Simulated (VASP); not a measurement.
# A VASP study of EuCd2Sb2 (r2SCAN + rVV10 + U): structure first, properties next, part 3 of 11

How well does r2SCAN + rVV10 + U reproduce what experiment finds for EuCd2Sb2? The cell is relaxed first, and properties follow on it. The start is a computed cell from the Materials Project.

VASP 6.6.1, plane waves and PAW; the level of theory is named at each step.

Still holding for the runs below: The cell holds one magnetic atom, so no antiferromagnetic order fits into it. Experiment finds antiferromagnetic order in this phase (below 7.4 K, arxiv:1806.00559), so this ferromagnetic run describes another state. The gap is under twice the smearing width, so the edge states are partly filled and the run can't tell a small gap from a semimetal.

So far, gap on the k-mesh (eV): step 2 (full relaxation (r2SCAN + rVV10 + U)) 0.202.

## Step 3: Single point with fields (r2SCAN + rVV10 + U)

Level of this step: r2SCAN with rVV10, DFT+U (Eu f 6 eV), spin-polarised from a ferromagnetic start (one magnetic atom a cell); plane waves and PAW (Eu, Cd, Sb) (VASP).

A single point on the relaxed cell gives a clean self-consistent state, with density, ELF and potential written out.

Contents of INCAR:

```
SYSTEM = EuCd2Sb2
PREC = Accurate
ENCUT = 450
EDIFF = 1E-06
NELM = 150
ISMEAR = 1
SIGMA = 0.2
LREAL = .FALSE.
ALGO = Normal
METAGGA = R2SCAN
LUSE_VDW = .TRUE.
IVDW_NL = 2
BPARAM = 11.95
CPARAM = 0.0093
LASPH = .TRUE.
NBANDS = 34
ISPIN = 2
MAGMOM = 7 0 0 0 0
LDAU = .TRUE.
LDAUTYPE = 2
LDAUL = 3 -1 -1
LDAUU = 6 0 0
LDAUJ = 0 0 0
LDAUPRINT = 1
LMAXMIX = 6
AMIX = 0.2
BMIX = 1E-04
AMIX_MAG = 0.8
BMIX_MAG = 1E-04
LORBIT = 11
LWAVE = .FALSE.
LCHARG = .TRUE.
ISIF = 2
LELF = .TRUE.
LVHAR = .TRUE.
```

Contents of POSCAR:

```
EuCd2Sb2
1.0
    4.7192147267      0.0000000000      0.0000000000
   -2.3596073633      4.0869598392      0.0000000000
    0.0000000000      0.0000000000      7.7228826257
Eu Cd Sb
1 2 2
Direct
    0.0000000000      0.0000000000      0.0000000000
    0.6666666700      0.3333333300      0.3670511780
    0.3333333300      0.6666666700      0.6329488220
    0.6666666700      0.3333333300      0.7531574758
    0.3333333300      0.6666666700      0.2468425242
```

Contents of KPOINTS:

```
Automatic mesh
0
Gamma
6 6 3
0 0 0
```

Potentials, in the order of the species: Eu, Cd and Sb (PBE family, release 64).

On the command line:

```
> mpirun -np 4 vasp_std
```

The log of the run:

```text
[banner, memory and clock lines left out]
running    4 mpi-ranks, on    1 nodes
 distrk:  each k-point on    4 cores,    1 groups
 distr:  one band on    1 cores,    4 groups

 POSCAR found type information on POSCAR EuCdSb
 POSCAR found :  3 types and       5 ions
 [... a notice as in an earlier step ...]

 [... a notice as in an earlier step ...]

 LDA part: xc-table for (None), standard interpolation
|                                                                             |
|           W    W    AA    RRRRR   N    N  II  N    N   GGGG   !!!           |
|           W    W   A  A   R    R  NN   N  II  NN   N  G    G  !!!           |
|           W    W  A    A  R    R  N N  N  II  N N  N  G       !!!           |
|           W WW W  AAAAAA  RRRRR   N  N N  II  N  N N  G  GGG   !            |
|           WW  WW  A    A  R   R   N   NN  II  N   NN  G    G                |
|           W    W  A    A  R    R  N    N  II  N    N   GGGG   !!!           |
|                                                                             |
|     The number of bands has been changed from the values supplied in        |
|     The orbitals not found in the WAVECAR file will be initialized with     |
|     random numbers, which is usually adequate. For correlated               |
|     calculations, however, you should redo the groundstate calculation.     |
|     I found NBANDS = 34. Now, NBANDS = 36.                                  |
|                                                                             |

 POSCAR, INCAR and KPOINTS ok, starting setup
 FFT: planning ... GRIDC
 FFT: planning ... GRID_SOFT
 FFT: planning ... GRID
 WAVECAR not read
 entering main loop
       N       E                     dE             d eps       ncg     rms          rms(c)
Total rVV10 correction in eV:      1.6062076    65.9557333
DAV:   1     0.255098566486E+03    0.25510E+03   -0.19676E+04  3496   0.393E+03
DAV:   2    -0.855914665545E+02   -0.34069E+03   -0.30876E+03  3700   0.535E+02
DAV:   3    -0.133168592698E+03   -0.47577E+02   -0.46549E+02  3604   0.153E+02
DAV:   4    -0.138025786714E+03   -0.48572E+01   -0.48240E+01  4628   0.347E+01
DAV:   5    -0.138471132191E+03   -0.44535E+00   -0.44437E+00  4628   0.113E+01    0.741E+01
Total rVV10 correction in eV:      1.6070251    65.9557328
DAV:   6    -0.131946246850E+03    0.65249E+01   -0.13969E+01  3688   0.570E+01    0.418E+01
Total rVV10 correction in eV:      1.6139518    65.9557328
DAV:   7    -0.132213847567E+03   -0.26760E+00   -0.24316E+00  4084   0.182E+01    0.237E+01
Total rVV10 correction in eV:      1.6232896    65.9557328
DAV:   8    -0.132214083765E+03   -0.23620E-03   -0.53076E-01  4612   0.120E+01    0.132E+01
Total rVV10 correction in eV:      1.6340887    65.9557328
DAV:   9    -0.132173365722E+03    0.40718E-01   -0.36663E-01  3992   0.129E+01    0.825E+00
Total rVV10 correction in eV:      1.6453623    65.9557328
DAV:  10    -0.132202909243E+03   -0.29544E-01   -0.21154E-01  4248   0.693E+00    0.662E+00
Total rVV10 correction in eV:      1.6450438    65.9557328
DAV:  11    -0.132194826701E+03    0.80825E-02   -0.53819E-02  4076   0.460E+00    0.176E+00
Total rVV10 correction in eV:      1.6448375    65.9557328
DAV:  12    -0.132194778272E+03    0.48429E-04   -0.96777E-03  4576   0.185E+00    0.108E+00
Total rVV10 correction in eV:      1.6443053    65.9557328
DAV:  13    -0.132194770596E+03    0.76754E-05   -0.32084E-03  4248   0.102E+00    0.133E+00
Total rVV10 correction in eV:      1.6445754    65.9557328
DAV:  14    -0.132194926933E+03   -0.15634E-03   -0.10685E-03  4448   0.446E-01    0.438E-01
Total rVV10 correction in eV:      1.6440351    65.9557328
DAV:  15    -0.132194862066E+03    0.64867E-04   -0.49938E-04  3800   0.201E-01    0.352E-01
Total rVV10 correction in eV:      1.6439585    65.9557328
DAV:  16    -0.132194866784E+03   -0.47174E-05   -0.49748E-05  3776   0.554E-02    0.164E-01
Total rVV10 correction in eV:      1.6440208    65.9557328
DAV:  17    -0.132194864608E+03    0.21760E-05   -0.12727E-05  3840   0.250E-02    0.492E-02
Total rVV10 correction in eV:      1.6440426    65.9557328
DAV:  18    -0.132194863894E+03    0.71326E-06   -0.60413E-06  3600   0.416E-02
Total rVV10 correction in eV:      1.6440520    65.9557328
Total rVV10 correction in eV:      1.6440582    65.9557328
   1 F= -.13219486E+03 E0= -.13219501E+03  d E =0.426084E-03  mag=     6.9968
```

Wall time 1.8 min (4 MPI ranks of Intel Xeon 6975P-C (Granite Rapids), shared host); peak memory 1.2 GiB; 7.1 min of CPU time.

OUTCAR, selected parts (step 3):

```text
  LATTYP: Found a hexagonal cell.
 ALAT       =     4.7192147267
 C/A-ratio  =     1.6364762091

The static configuration has the point symmetry D_3d.

 Found     17 irreducible k-points:

   k-points           NKPTS =     17   k-points in BZ     NKDIM =     17   number of bands    NBANDS=     36

   ENCUT  =  450.0 eV  33.07 Ry    5.75 a.u.   8.16  8.16 13.36*2*pi/ulx,y,z

   NELECT =      51.0000    total number of electrons

atom =   1  type =  1  l = 3

 onsite density matrix

spin component  1

  0.9783  0.0000 -0.0000 -0.0011 -0.0000  0.0000 -0.0000
  0.0000  0.9784 -0.0000 -0.0000  0.0012  0.0000 -0.0000
 -0.0000 -0.0000  0.9787 -0.0000  0.0000  0.0012  0.0000
 -0.0011 -0.0000 -0.0000  0.9797 -0.0000 -0.0000 -0.0000
 -0.0000  0.0012  0.0000 -0.0000  0.9787  0.0000 -0.0000
  0.0000  0.0000  0.0012 -0.0000  0.0000  0.9784  0.0000
 -0.0000 -0.0000  0.0000 -0.0000 -0.0000  0.0000  0.9800

spin component  2

  0.0008 -0.0000 -0.0000  0.0007 -0.0000 -0.0000  0.0000
 -0.0000  0.0013  0.0000 -0.0000 -0.0002  0.0000  0.0000
 -0.0000  0.0000  0.0005 -0.0000  0.0000 -0.0002  0.0000
  0.0007 -0.0000 -0.0000  0.0006 -0.0000 -0.0000  0.0000
 -0.0000 -0.0002  0.0000 -0.0000  0.0005 -0.0000 -0.0000
 -0.0000  0.0000 -0.0002 -0.0000 -0.0000  0.0013 -0.0000
  0.0000  0.0000  0.0000  0.0000 -0.0000 -0.0000  0.0004

 occupancies and eigenvectors

  o =  0.0000  v =  0.0000  0.0000  0.0000  0.0000  0.0000  0.0000  0.0000 -0.6564  0.0000 -0.0000  0.7544 -0.0000  0.0000 -0.0000      0.0000  0.0000  0.0000  0.0000  0.0000  0.0000  0.0000  0.0000  0.0000  0.0000  0.0000  0.0000  0.0000  0.0000
  o =  0.0004  v =  0.0000  0.0000  0.0000  0.0000  0.0000  0.0000  0.0000  0.0000 -0.0000  0.0000  0.0000 -0.0000  0.0000 -1.0000      0.0000  0.0000  0.0000  0.0000  0.0000  0.0000  0.0000  0.0000  0.0000  0.0000  0.0000  0.0000  0.0000  0.0000
  o =  0.0005  v =  0.0000  0.0000  0.0000  0.0000  0.0000  0.0000  0.0000 -0.0000  0.1214 -0.8505 -0.0000  0.4600 -0.2244 -0.0000      0.0000  0.0000  0.0000  0.0000  0.0000  0.0000  0.0000  0.0000  0.0000  0.0000  0.0000  0.0000  0.0000  0.0000
  o =  0.0005  v =  0.0000  0.0000  0.0000  0.0000  0.0000  0.0000  0.0000  0.0000  0.2244  0.4600  0.0000  0.8505  0.1214 -0.0000      0.0000  0.0000  0.0000  0.0000  0.0000  0.0000  0.0000  0.0000  0.0000  0.0000  0.0000  0.0000  0.0000  0.0000
  o =  0.0014  v =  0.0000  0.0000  0.0000  0.0000  0.0000  0.0000  0.0000  0.7544  0.0000 -0.0000  0.6564 -0.0000  0.0000  0.0000      0.0000  0.0000  0.0000  0.0000  0.0000  0.0000  0.0000  0.0000  0.0000  0.0000  0.0000  0.0000  0.0000  0.0000
  o =  0.0014  v =  0.0000  0.0000  0.0000  0.0000  0.0000  0.0000  0.0000  0.0000  0.4928  0.2195  0.0000 -0.1300 -0.8319  0.0000      0.0000  0.0000  0.0000  0.0000  0.0000  0.0000  0.0000  0.0000  0.0000  0.0000  0.0000  0.0000  0.0000  0.0000
  o =  0.0014  v =  0.0000  0.0000  0.0000  0.0000  0.0000  0.0000  0.0000  0.0000 -0.8319  0.1300  0.0000  0.2195 -0.4928 -0.0000      0.0000  0.0000  0.0000  0.0000  0.0000  0.0000  0.0000  0.0000  0.0000  0.0000  0.0000  0.0000  0.0000  0.0000
  o =  0.9773  v =  0.0000  0.3368  0.6011 -0.0000 -0.3087 -0.6558 -0.0000  0.0000  0.0000  0.0000  0.0000  0.0000  0.0000  0.0000      0.0000  0.0000  0.0000  0.0000  0.0000  0.0000  0.0000  0.0000  0.0000  0.0000  0.0000  0.0000  0.0000  0.0000
  o =  0.9773  v =  0.0000 -0.6558  0.3087 -0.0000  0.6011 -0.3368  0.0000  0.0000  0.0000  0.0000  0.0000  0.0000  0.0000  0.0000      0.0000  0.0000  0.0000  0.0000  0.0000  0.0000  0.0000  0.0000  0.0000  0.0000  0.0000  0.0000  0.0000  0.0000
  o =  0.9777  v = -0.8821 -0.0000 -0.0000 -0.4710 -0.0000 -0.0000 -0.0000  0.0000  0.0000  0.0000  0.0000  0.0000  0.0000  0.0000      0.0000  0.0000  0.0000  0.0000  0.0000  0.0000  0.0000  0.0000  0.0000  0.0000  0.0000  0.0000  0.0000  0.0000
  o =  0.9798  v =  0.0000  0.3087 -0.6558 -0.0000  0.3368 -0.6011  0.0000  0.0000  0.0000  0.0000  0.0000  0.0000  0.0000  0.0000      0.0000  0.0000  0.0000  0.0000  0.0000  0.0000  0.0000  0.0000  0.0000  0.0000  0.0000  0.0000  0.0000  0.0000
  o =  0.9798  v =  0.0000 -0.6011 -0.3368 -0.0000 -0.6558 -0.3087 -0.0000  0.0000  0.0000  0.0000  0.0000  0.0000  0.0000  0.0000      0.0000  0.0000  0.0000  0.0000  0.0000  0.0000  0.0000  0.0000  0.0000  0.0000  0.0000  0.0000  0.0000  0.0000
  o =  0.9800  v = -0.0000 -0.0000  0.0000 -0.0000 -0.0000  0.0000  1.0000  0.0000  0.0000  0.0000  0.0000  0.0000  0.0000  0.0000      0.0000  0.0000  0.0000  0.0000  0.0000  0.0000  0.0000  0.0000  0.0000  0.0000  0.0000  0.0000  0.0000  0.0000
  o =  0.9803  v = -0.4710 -0.0000 -0.0000  0.8821 -0.0000 -0.0000 -0.0000  0.0000  0.0000  0.0000  0.0000  0.0000  0.0000  0.0000      0.0000  0.0000  0.0000  0.0000  0.0000  0.0000  0.0000  0.0000  0.0000  0.0000  0.0000  0.0000  0.0000  0.0000

 E-fermi :   4.1002

 spin component 1
 k-point     1 :       0.0000    0.0000    0.0000
  band No.  band energies     occupation
    ...
     25       2.3523      1.00000
     26       2.3523      1.00000
     27       3.9240      1.00794
     28       4.0035      0.86090
     29       4.0035      0.86090
     30       4.2993     -0.02464
     31       4.8937     -0.00000
     32       5.6924     -0.00000
     33       5.9741     -0.00000
     34       5.9741     -0.00000
    ...

 k-point     2 :       0.1667    0.0000    0.0000
  band No.  band energies     occupation
    ...
     25       2.2411      1.00000
     26       2.3727      1.00000
     27       2.5491      1.00000
     28       3.4051      1.00001
     29       3.4894      1.00007
     30       5.0492     -0.00000
     31       5.4314     -0.00000
     32       6.1064     -0.00000
     33       6.7234     -0.00000
     34       6.7456     -0.00000
    ...

 k-point     3 :       0.3333    0.0000    0.0000
  band No.  band energies     occupation
    ...
     25       2.2411      1.00000
     26       2.2606      1.00000
     27       2.3619      1.00000
     28       2.5456      1.00000
     29       2.6893      1.00000
     30       4.6498     -0.00036
     31       6.0141     -0.00000
     32       6.6614     -0.00000
     33       7.1041     -0.00000
     34       7.2573     -0.00000
    ...

 k-point     4 :       0.5000   -0.0000    0.0000
  band No.  band energies     occupation
    ...
     25       2.2373      1.00000
     26       2.2463      1.00000
     27       2.2888      1.00000
     28       2.3216      1.00000
     29       2.4028      1.00000
     30       4.3532     -0.03522
     31       6.2552     -0.00000
     32       6.3521     -0.00000
     33       7.8087     -0.00000
     34       7.8341     -0.00000
    ...

  Total       -0.0472718     -0.0472718     -0.0299197     -0.0000000      0.0000000      0.0000000
  in kB       -0.5084672     -0.5084672     -0.3218244     -0.0000000      0.0000000      0.0000000
  external PRESSURE =      -0.4462529 kB  Pullay stress =       0.0000000 kB

  energy-cutoff  :      450.00
  volume of cell :      148.95
      direct lattice vectors                 reciprocal lattice vectors
     4.719214727  0.000000000  0.000000000     0.211899661  0.122340326  0.000000000
    -2.359607363  4.086959839  0.000000000     0.000000000  0.244680652  0.000000000
     0.000000000  0.000000000  7.722882626     0.000000000  0.000000000  0.129485329

 POSITION                                       TOTAL-FORCE (eV/Angst)
 -----------------------------------------------------------------------------------
      0.00000      0.00000      0.00000         0.000000      0.000000     -0.000000
      2.35961      1.36232      2.83469         0.000000     -0.000000      0.003921
     -0.00000      2.72464      4.88819        -0.000000      0.000000     -0.003921
      2.35961      1.36232      5.81655        -0.000000      0.000000      0.006102
     -0.00000      2.72464      1.90634         0.000000     -0.000000     -0.006102
 -----------------------------------------------------------------------------------
    total drift:                                0.000000      0.000000      0.000000

  FREE ENERGIE OF THE ION-ELECTRON SYSTEM (eV)
  ---------------------------------------------------
  free  energy   TOTEN  =      -132.1948638942 eV

  energy  without entropy=     -132.1952899781  energy(sigma->0) =     -132.19500592

 total charge
# of ion       s       p       d       f       tot
--------------------------------------------------
    1        2.036   5.811   0.230   6.850  14.928
    2        0.461   0.311   9.525   0.000  10.296
    3        0.461   0.311   9.525   0.000  10.296
    4        1.099   1.400   0.015   0.000   2.514
    5        1.099   1.400   0.015   0.000   2.514
--------------------------------------------------
tot          5.155   9.233  19.309   6.850  40.548

[... 3 parts as in an earlier step ...]

[... 11 further parts left out ...]
```

With spin, VASP writes an ELF for each channel.

Numbers from this step:

| Quantity | Value |
| --- | --- |
| SCF cycles | 18 |
| bands | 36 |
| free energy (TOTEN) | -132.1949 eV |
| energy at zero smearing | -132.1950 eV |
| pressure | -0.04463 GPa |
| gap on the k-mesh | 0.2020 eV |

Valence electrons inside each PAW sphere by angular momentum. Sphere charges, by row:

```csv
atom,s (e),p (e),d (e),f (e),tot (e)
Eu1,2.036,5.811,0.23,6.85,14.93
Cd2,0.461,0.311,9.525,0,10.3
Cd3,0.461,0.311,9.525,0,10.3
Sb4,1.099,1.4,0.015,0,2.514
Sb5,1.099,1.4,0.015,0,2.514
```

Spin density in the ac plane at fractional y = 0.333, with atoms of Cd and Sb within 0.2 Å of it.

Values in units of 1e-2 e/Å³, 22 rows by 14 columns, each cell a mean:
```
 0.8  1.1  1.2  1.1  0.8  0.5  0.3  0.1 -0.1 -0.1 -0.1  0.1  0.3  0.4
 0.6  0.8  0.8  0.8  0.6  0.4  0.2 -0.1 -0.4 -0.5 -0.4 -0.1  0.2  0.4
 0.4  0.5  0.5  0.5  0.4  0.3  0.1 -0.3 -0.7 -0.8 -0.7 -0.4  0.0  0.3
 0.2  0.3  0.3  0.3  0.2  0.1 -0.1 -0.5 -0.5 -0.4 -0.5 -0.5 -0.2  0.1
 0.1  0.1  0.1  0.1  0.1  0.0 -0.3 -0.4  0.0  0.4  0.1 -0.4 -0.3 -0.1
-0.1  0.0  0.0  0.0 -0.1 -0.2 -0.3 -0.3  0.1  0.4  0.2 -0.2 -0.3 -0.2
-0.1 -0.1  0.0 -0.1 -0.1 -0.2 -0.3 -0.3 -0.1  0.0  0.0 -0.2 -0.3 -0.3
-0.1 -0.1 -0.1 -0.1 -0.1 -0.2 -0.3 -0.2 -0.2 -0.1 -0.1 -0.2 -0.3 -0.2
-0.1 -0.1 -0.1 -0.1 -0.1 -0.1 -0.2 -0.2 -0.1 -0.1 -0.1 -0.2 -0.2 -0.2
-0.1  0.0  0.0  0.0 -0.1 -0.1 -0.1 -0.1 -0.1 -0.1 -0.1 -0.1 -0.1 -0.1
 0.0  0.0  0.0  0.0  0.0 -0.1 -0.1  0.0  0.0  0.0  0.0  0.0 -0.1 -0.1
-0.1  0.0  0.0  0.0 -0.1 -0.1 -0.1  0.0  0.0  0.0  0.0  0.0  0.0 -0.1
-0.1 -0.1 -0.1 -0.1 -0.1 -0.1 -0.1 -0.1 -0.1 -0.1 -0.1 -0.1 -0.1 -0.1
-0.1 -0.1 -0.1 -0.1 -0.1 -0.1 -0.1 -0.1  0.0  0.0  0.0  0.0 -0.1 -0.1
-0.2 -0.1 -0.1 -0.1 -0.2 -0.2 -0.2 -0.1  0.0  0.1  0.0 -0.1 -0.1 -0.2
-0.1 -0.1  0.0 -0.1 -0.1 -0.2 -0.2 -0.2 -0.1 -0.1 -0.1 -0.2 -0.2 -0.2
 0.0  0.1  0.1  0.1  0.0 -0.1 -0.1 -0.1 -0.2 -0.2 -0.2 -0.1 -0.1 -0.1
 0.2  0.3  0.4  0.3  0.2  0.1  0.0  0.0 -0.1 -0.1 -0.1 -0.1  0.0  0.1
 0.4  0.5  0.6  0.6  0.4  0.2  0.1  0.0  0.0  0.0  0.0  0.0  0.1  0.2
 0.5  0.8  1.0  0.9  0.6  0.4  0.2  0.1  0.1  0.0  0.1  0.1  0.2  0.3
 0.7  1.1  1.3  1.2  0.8  0.5  0.3  0.2  0.1  0.1  0.1  0.1  0.2  0.4
 0.9  1.2  1.4  1.3  0.9  0.6  0.3  0.2  0.1  0.0  0.0  0.1  0.3  0.4
```
Columns run along a (4.7 Å), rows up along c (7.7 Å). Atoms in or near the plane, at fractional coordinates: Cd at (0.67, 0.37), Sb at (0.67, 0.75).

Valence density in the ac plane at fractional y = 0.333, with atoms of Cd and Sb within 0.2 Å of it. It is the smooth field of the valence electrons, not physical close to the nuclei.

Ten steps, logarithmic in the rise over the least value, from '_' (-0.3 e/Å³) to '@' (9.0 e/Å³), each cell a mean:
```
----------------------------
----------------======------
--------------============--
------------==============--
------------====--..::======
------------====--__::======
------------======----======
------------==============--
--------------==========----
------------------====------
----------------======------
--------------==******++==--
------------==**%%%%%%**==--
------------==##@@@@@@##++--
------------==**%%@@%%##==--
------------==++**####++==--
--------------==========----
----------------------------
----------------------------
----------------------------
----------------------------
----------------------------
```
Columns run along a (4.7 Å), rows up along c (7.7 Å). Atoms in or near the plane, at fractional coordinates: Cd at (0.67, 0.37), Sb at (0.67, 0.75).

ELF of down spins in the ac plane at fractional y = 0.333, with atoms of Cd and Sb within 0.2 Å of it. It is the smooth field of the valence electrons, not physical close to the nuclei.

Ten even steps from '_' (0.00) to '@' (0.87), each cell a mean:
```
____..______::**%%%%%%**--..
__________::**@@@@@@@@@@##--
::______::++%%@@@@@@@@@@@@**
++..__..==##@@@@@@%%@@@@@@%%
**--..::++%%@@@@##****%%@@%%
++--::::++%%@@%%**==++%%@@%%
==::::::==##%%%%##**##%%%%##
--::::::--++%%%%%%%%%%%%%%**
::::::::::==**##%%%%%%##**==
..........::--============::
............::::::::::::::..
..............::::::::::::..
::------::::::::..____::::::
--++++++==::::::______..::::
++**##**++--::::______::::::
**##%%####==::::::::::::::--
##%%%%%%##++--::::--::::::==
####%%####++--::::::::::--++
==++++++====::..........::--
..............__________....
__________________..________
____..________::--==--::____
```
Columns run along a (4.7 Å), rows up along c (7.7 Å). Atoms in or near the plane, at fractional coordinates: Cd at (0.67, 0.37), Sb at (0.67, 0.75).

In this run the pressure is -0.04 GPa, small enough to go on.

(Continued in part 4 of 11.)

[Lines on the potential files, build, host, timing and source positions are cut from VASP's logs without a mark.]

[Logs are printed without paths, hosts, clocks, repeated set-up lines and the standing remarks that a program may print on its own settings, such as how far it seeks lower states.]

[Hosts, paths, dates, database ids (printed as entryN), source tags and the programs' standing remarks are cut or masked in the printed files.]

[A measured line is paired with the nearest computed mode of its activity, which favours agreement.]

[In band tables of VASP the shares of atoms and orbitals are scaled to a sum of 1 inside the atoms' spheres.]
